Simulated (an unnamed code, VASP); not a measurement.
**YSi2Ru2: VASP beside the unnamed code**

Wanted: the spread between two codes on one cell, functional and k mesh. The cell comes out of the VASP series on this material, whose earlier steps may have relaxed, scaled or displaced it; both programs get it as it stands.

Program: the unnamed code. Level of theory: plane waves, with VASP 6.6.1 beside it; relaxation of cell and atoms at PBEsol with D3(BJ). Results are calculated unless marked as measured.

### 1. The starting structure

Symmetry: I4/mmm, No. 139, tetragonal system. The conventional cell has a = 4.102 Å, b = 4.102 Å, c = 9.393 Å, α = 90.00°, β = 90.00°, γ = 90.00°. Nearest to Ru lie 4 Si at 2.34 Å and 4 Ru at 2.90 Å and 4 Y at 3.12 Å. Nearest to Y lie 8 Ru at 3.12 Å and 10 Si at 3.15 to 3.48 Å. Nearest to Si lie 4 Ru at 2.34 Å and 1 Si at 2.44 Å and 5 Y at 3.15 to 3.48 Å. Farther neighbours are not listed.

As a file:

```cif
data_structure
_symmetry_space_group_name_H-M 'P 1'
_symmetry_Int_Tables_number 1
_cell_length_a 5.5199
_cell_length_b 5.5199
_cell_length_c 5.5199
_cell_angle_alpha 136.379
_cell_angle_beta 136.379
_cell_angle_gamma 63.394
_cell_volume 79.01
loop_
_atom_site_label
_atom_site_type_symbol
_atom_site_fract_x
_atom_site_fract_y
_atom_site_fract_z
_atom_site_occupancy
Ru1 Ru 0.25000 0.75000 0.50000 1
Ru2 Ru 0.75000 0.25000 0.50000 1
Y3 Y 0.00000 0.00000 0.00000 1
Si4 Si 0.62988 0.62988 0.00000 1
Si5 Si 0.37012 0.37012 0.00000 1
```

### 2. VASP: relaxation of cell and atoms, PBEsol with D3(BJ)

The relaxed volume is the usual yardstick between codes: its relative difference is about their pressure difference at one cell divided by the bulk modulus.

Lines of VASP's logs that name or quote its potential files are left out.

Contents of INCAR:

```
SYSTEM = YSi2Ru2
PREC = Accurate
ENCUT = 450
EDIFF = 1E-06
NELM = 100
ISMEAR = 1
SIGMA = 0.15
LREAL = .FALSE.
ALGO = Normal
GGA = PS
IVDW = 12
NBANDS = 29
LORBIT = 11
LWAVE = .FALSE.
LCHARG = .FALSE.
KPAR = 4
IBRION = 2
NSW = 50
ISIF = 3
EDIFFG = -0.004
```

Contents of POSCAR:

```
YSi2Ru2
1.0
   -2.0508401506      2.0508401506      4.6965465431
    2.0508401506     -2.0508401506      4.6965465431
    2.0508401506      2.0508401506     -4.6965465431
Ru Y Si
2 1 2
Direct
    0.2500000000      0.7500000000      0.5000000000
    0.7500000000      0.2500000000      0.5000000000
    0.0000000000      0.0000000000      0.0000000000
    0.6298833005      0.6298833005      0.0000000000
    0.3701166995      0.3701166995      0.0000000000
```

Contents of KPOINTS:

```
Automatic mesh
0
Gamma
10 10 10
0 0 0
```

PAW data sets: Ru_pv, Y_sv and Si (PBE family, release 64).

Started as:

```sh
$ mpirun -np 4 vasp_std
```

Numbers of over 12 decimals in the logs are rounded to 6 here.

The program printed:

```text
[banner, memory and clock lines left out]
running    4 mpi-ranks, on    1 nodes
 distrk:  each k-point on    1 cores,    4 groups
 distr:  one band on    1 cores,    1 groups

 POSCAR found type information on POSCAR RuY Si
 POSCAR found :  3 types and       5 ions
|                                                                             |
|               ----> ADVICE to this user running VASP <----                  |
|                                                                             |
|     You enforced a specific xc type in the INCAR file but a different       |
|     [... a line on the potential file left out ...]
|     I HOPE YOU KNOW WHAT YOU ARE DOING!                                     |
|                                                                             |

 LDA part: xc-table for (Slater+PW92), standard interpolation
 POSCAR, INCAR and KPOINTS ok, starting setup
 FFT: planning ... GRIDC
 FFT: planning ... GRID_SOFT
 FFT: planning ... GRID
 WAVECAR not read
 entering main loop
       N       E                     dE             d eps       ncg     rms          rms(c)
DAV:   1     0.366433936748E+03    0.36643E+03   -0.24263E+04  6060   0.145E+03
DAV:   2    -0.292269724732E+02   -0.39566E+03   -0.38217E+03  6379   0.416E+02
DAV:   3    -0.452247252044E+02   -0.15998E+02   -0.15463E+02  8041   0.745E+01
DAV:   4    -0.457695517766E+02   -0.54483E+00   -0.54373E+00  8617   0.108E+01
DAV:   5    -0.457777362066E+02   -0.81844E-02   -0.81834E-02  7671   0.135E+00    0.371E+01
DAV:   6    -0.437195071375E+02    0.20582E+01   -0.84236E+00  6676   0.187E+01    0.201E+01
DAV:   7    -0.435362443968E+02    0.18326E+00   -0.38144E+00  8738   0.107E+01    0.164E+01
DAV:   8    -0.432796879537E+02    0.25656E+00   -0.18333E+00  6939   0.859E+00    0.534E+00
DAV:   9    -0.432689848442E+02    0.10703E-01   -0.14322E-01  6962   0.237E+00    0.976E-01
DAV:  10    -0.432682555975E+02    0.72925E-03   -0.69513E-03  8873   0.439E-01    0.275E-01
DAV:  11    -0.432682313988E+02    0.24199E-04   -0.10094E-03  7193   0.214E-01    0.649E-02
DAV:  12    -0.432682032035E+02    0.28195E-04   -0.14626E-04  6920   0.847E-02    0.307E-02
DAV:  13    -0.432682036566E+02   -0.45309E-06   -0.21576E-05  7825   0.268E-02    0.156E-02
DAV:  14    -0.432682033021E+02    0.35453E-06   -0.80421E-07  4566   0.598E-03
   1 F= -.45697536E+02 E0= -.45697629E+02  d E =-.456975E+02
 curvature:   0.00 expect dE= 0.000E+00 dE for cont linesearch  0.000E+00
 trial: gam= 0.00000 g(F)=  0.230E-07 g(S)=  0.757E-05 ort = 0.000E+00 (trialstep = 0.100E+01)
 search vector abs. value=  0.759E-05
 bond charge predicted
       N       E                     dE             d eps       ncg     rms          rms(c)
DAV:   1    -0.432674341997E+02    0.76946E-03   -0.23134E-03  6451   0.407E-01    0.117E-01
DAV:   2    -0.432673774473E+02    0.56752E-04   -0.15045E-03  6863   0.296E-01    0.794E-02
DAV:   3    -0.432672938153E+02    0.83632E-04   -0.31304E-04  6822   0.138E-01    0.142E-02
DAV:   4    -0.432672922887E+02    0.15266E-05   -0.28501E-05  9727   0.294E-02    0.160E-02
DAV:   5    -0.432672927560E+02   -0.46724E-06   -0.20142E-06  5997   0.737E-03
   2 F= -.45697536E+02 E0= -.45697630E+02  d E =0.634788E-06
 trial-energy change:    0.000001  1 .order   -0.000002   -0.000008    0.000003
 step:   0.6963(harm=  0.6963)  dis= 0.00002  next Energy=   -45.697539 (dE=-0.264E-05)
 reached required accuracy - stopping structural energy minimisation
```

OUTCAR, selected parts (step 2):

```text
ion  position               nearest neighbor table
   1  0.250  0.750  0.500-   5 2.34   4 2.34   5 2.34   4 2.34   2 2.90   2 2.90   2 2.90   2 2.90
                             3 3.12   3 3.12   3 3.12   3 3.12
   2  0.750  0.250  0.500-   5 2.34   4 2.34   5 2.34   4 2.34   1 2.90   1 2.90   1 2.90   1 2.90
                             3 3.12   3 3.12   3 3.12   3 3.12
   3  0.000  0.000  0.000-   2 3.12   1 3.12   1 3.12   2 3.12   1 3.12   2 3.12   2 3.12   1 3.12
                             4 3.15   5 3.15   4 3.15   5 3.15   4 3.15   5 3.15   4 3.15   5 3.15
   4  0.630  0.630  0.000-   1 2.34   2 2.34   1 2.34   2 2.34   5 2.44   3 3.15   3 3.15   3 3.15
                             3 3.15   3 3.48
   5  0.370  0.370  0.000-   1 2.34   2 2.34   1 2.34   2 2.34   4 2.44   3 3.15   3 3.15   3 3.15
                             3 3.15   3 3.48

  LATTYP: Found a body centered tetragonal cell.
 ALAT       =     4.1016803012
 C/A-ratio  =     2.2900597795

 Subroutine GETGRP returns: Found 16 space group operations
 (whereof 16 operations were pure point group operations)

The static configuration has the point symmetry D_4h.

 Found    102 irreducible k-points:

   k-points           NKPTS =    102   k-points in BZ     NKDIM =    102   number of bands    NBANDS=     29

   dimension x,y,z NGX =    40 NGY =   40 NGZ =   40
   dimension x,y,z NGXF=    80 NGYF=   80 NGZF=   80

   ENCUT  =  450.0 eV  33.07 Ry    5.75 a.u.   9.55  9.55  9.55*2*pi/ulx,y,z

   NELECT =      47.0000    total number of electrons

 k-points in reciprocal lattice and weights: Automatic mesh
   0.00000000  0.00000000  0.00000000       0.001
   0.10000000 -0.00000000  0.00000000       0.008
   0.20000000 -0.00000000  0.00000000       0.008
   0.30000000 -0.00000000  0.00000000       0.008
   0.40000000  0.00000000  0.00000000       0.008
   0.50000000 -0.00000000  0.00000000       0.004
   0.10000000  0.10000000  0.00000000       0.008
   0.20000000  0.10000000  0.00000000       0.016
   0.30000000  0.10000000  0.00000000       0.016
[...]
-0.40000000 -0.40000000  0.40000000       0.002
   0.50000000  0.50000000  0.50000000       0.001

 Edisp (eV)   -2.42933

 average (electrostatic) potential at core
       1 -69.9876       2 -69.9876       3 -31.0356       4 -79.4740       5 -79.4740

 E-fermi :   8.8535

 k-point     1 :       0.0000    0.0000    0.0000
  band No.  band energies     occupation
    ...
     20       8.0528      2.00000
     21       8.3705      2.00005
     22       8.5080      2.00532
     23       8.5080      2.00532
     24       8.6207      2.05059
     25       8.9556      0.09432
     26      10.4722     -0.00000
     27      12.0122      0.00000
     28      12.1906      0.00000
     29      12.1906      0.00000

 k-point     2 :       0.1000   -0.0000    0.0000
  band No.  band energies     occupation
    ...
     20       7.8474      2.00000
     21       8.3817      2.00008
     22       8.3840      2.00009
     23       8.5198      2.00724
     24       8.6523      2.06736
     25       8.9950     -0.03632
     26      10.5571     -0.00000
     27      11.3489     -0.00000
     28      11.8781      0.00000
     29      13.0382      0.00000

 k-point     3 :       0.2000   -0.0000    0.0000
  band No.  band energies     occupation
    ...
     20       7.8940      2.00000
     21       8.0627      2.00000
     22       8.2351      2.00000
     23       8.3343      2.00001
     24       8.6127      2.04565
     25       9.3945     -0.00000
     26      10.4949     -0.00000
     27      11.1333     -0.00000
     28      11.6681     -0.00000
     29      14.0732      0.00000

 Edisp (eV)   -2.43024

  Total       0.01798     0.01798     0.00586     0.00000    -0.00000     0.00000
  in kB       0.36478     0.36478     0.11878     0.00000    -0.00000     0.00000
  external pressure =        0.28 kB  Pullay stress =        0.00 kB

  energy-cutoff  :      450.00
  volume of cell :       78.98
      direct lattice vectors                 reciprocal lattice vectors
    -2.050734018  2.050734018  4.695324584     0.000000000  0.243815139  0.106488911
     2.050734018 -2.050734018  4.695324584     0.243815139  0.000000000  0.106488911
     2.050734018  2.050734018 -4.695324584     0.243815139  0.243815139  0.000000000

 POSITION                                       TOTAL-FORCE (eV/Angst)
 -----------------------------------------------------------------------------------
      2.05073      0.00000      2.34766        -0.000000     -0.000000     -0.000000
      0.00000      2.05073      2.34766        -0.000000     -0.000000      0.000000
      0.00000      0.00000      9.39065        -0.000000     -0.000000      0.000000
      2.05073      2.05073      1.21966         0.000000      0.000000     -0.001546
      2.05073      2.05073     -1.21966        -0.000000     -0.000000      0.001546
 -----------------------------------------------------------------------------------
    total drift:                                0.000000     -0.000000     -0.000000

  FREE ENERGIE OF THE ION-ELECTRON SYSTEM (eV)
  ---------------------------------------------------
  free  energy   TOTEN  =       -45.6975355398 eV

  energy  without entropy=      -45.6978176462  energy(sigma->0) =      -45.69762958

 reached required accuracy - stopping structural energy minimisation

 total charge
# of ion       s       p       d       f       tot
--------------------------------------------------
    1        0.371   6.304   6.250   0.000  12.925
    2        0.371   6.304   6.250   0.000  12.925
    3        2.194   6.394   0.989   0.048   9.625
    4        0.762   0.958   0.000   0.000   1.719
    5        0.762   0.958   0.000   0.000   1.719
--------------------------------------------------
tot          4.458  20.918  13.489   0.048  38.913

[... 3 further parts left out ...]
```

CONTCAR:

```
YSi2Ru2
   1.00000000000000
    -2.0507340183317897    2.0507340183317897    4.6953245842833722
     2.0507340183317897   -2.0507340183317897    4.6953245842833722
     2.0507340183317897    2.0507340183317897   -4.6953245842833722
  Ru              Y               Si
     2     1     2
Direct
     0.2500000000000000    0.7500000000000000    0.5000000000000000
     0.7500000000000000    0.2500000000000000    0.5000000000000000
     1.0000000000000000    1.0000000000000000    0.0000000000000000
     0.6298807911338399    0.6298807911338399    1.0000000000000000
     0.3701192088661601    0.3701192088661601    1.0000000000000000
```

Dispersion corrections of this kind ignore metallic screening and tend to overbind metals. The run keeps the 16 symmetry operations of its start, so it cannot find a distortion of lower symmetry.

[end of part 1 of 2]

[Lines on the potential files, build, host, timing and source positions are cut from VASP's logs without a mark.]

[Logs are printed without paths, hosts, clocks, repeated set-up lines and the standing remarks that a program may print on its own settings, such as how far it seeks lower states.]

[Hosts, paths, dates, database ids (printed as entryN), source tags and the programs' standing remarks are cut or masked in the printed files.]
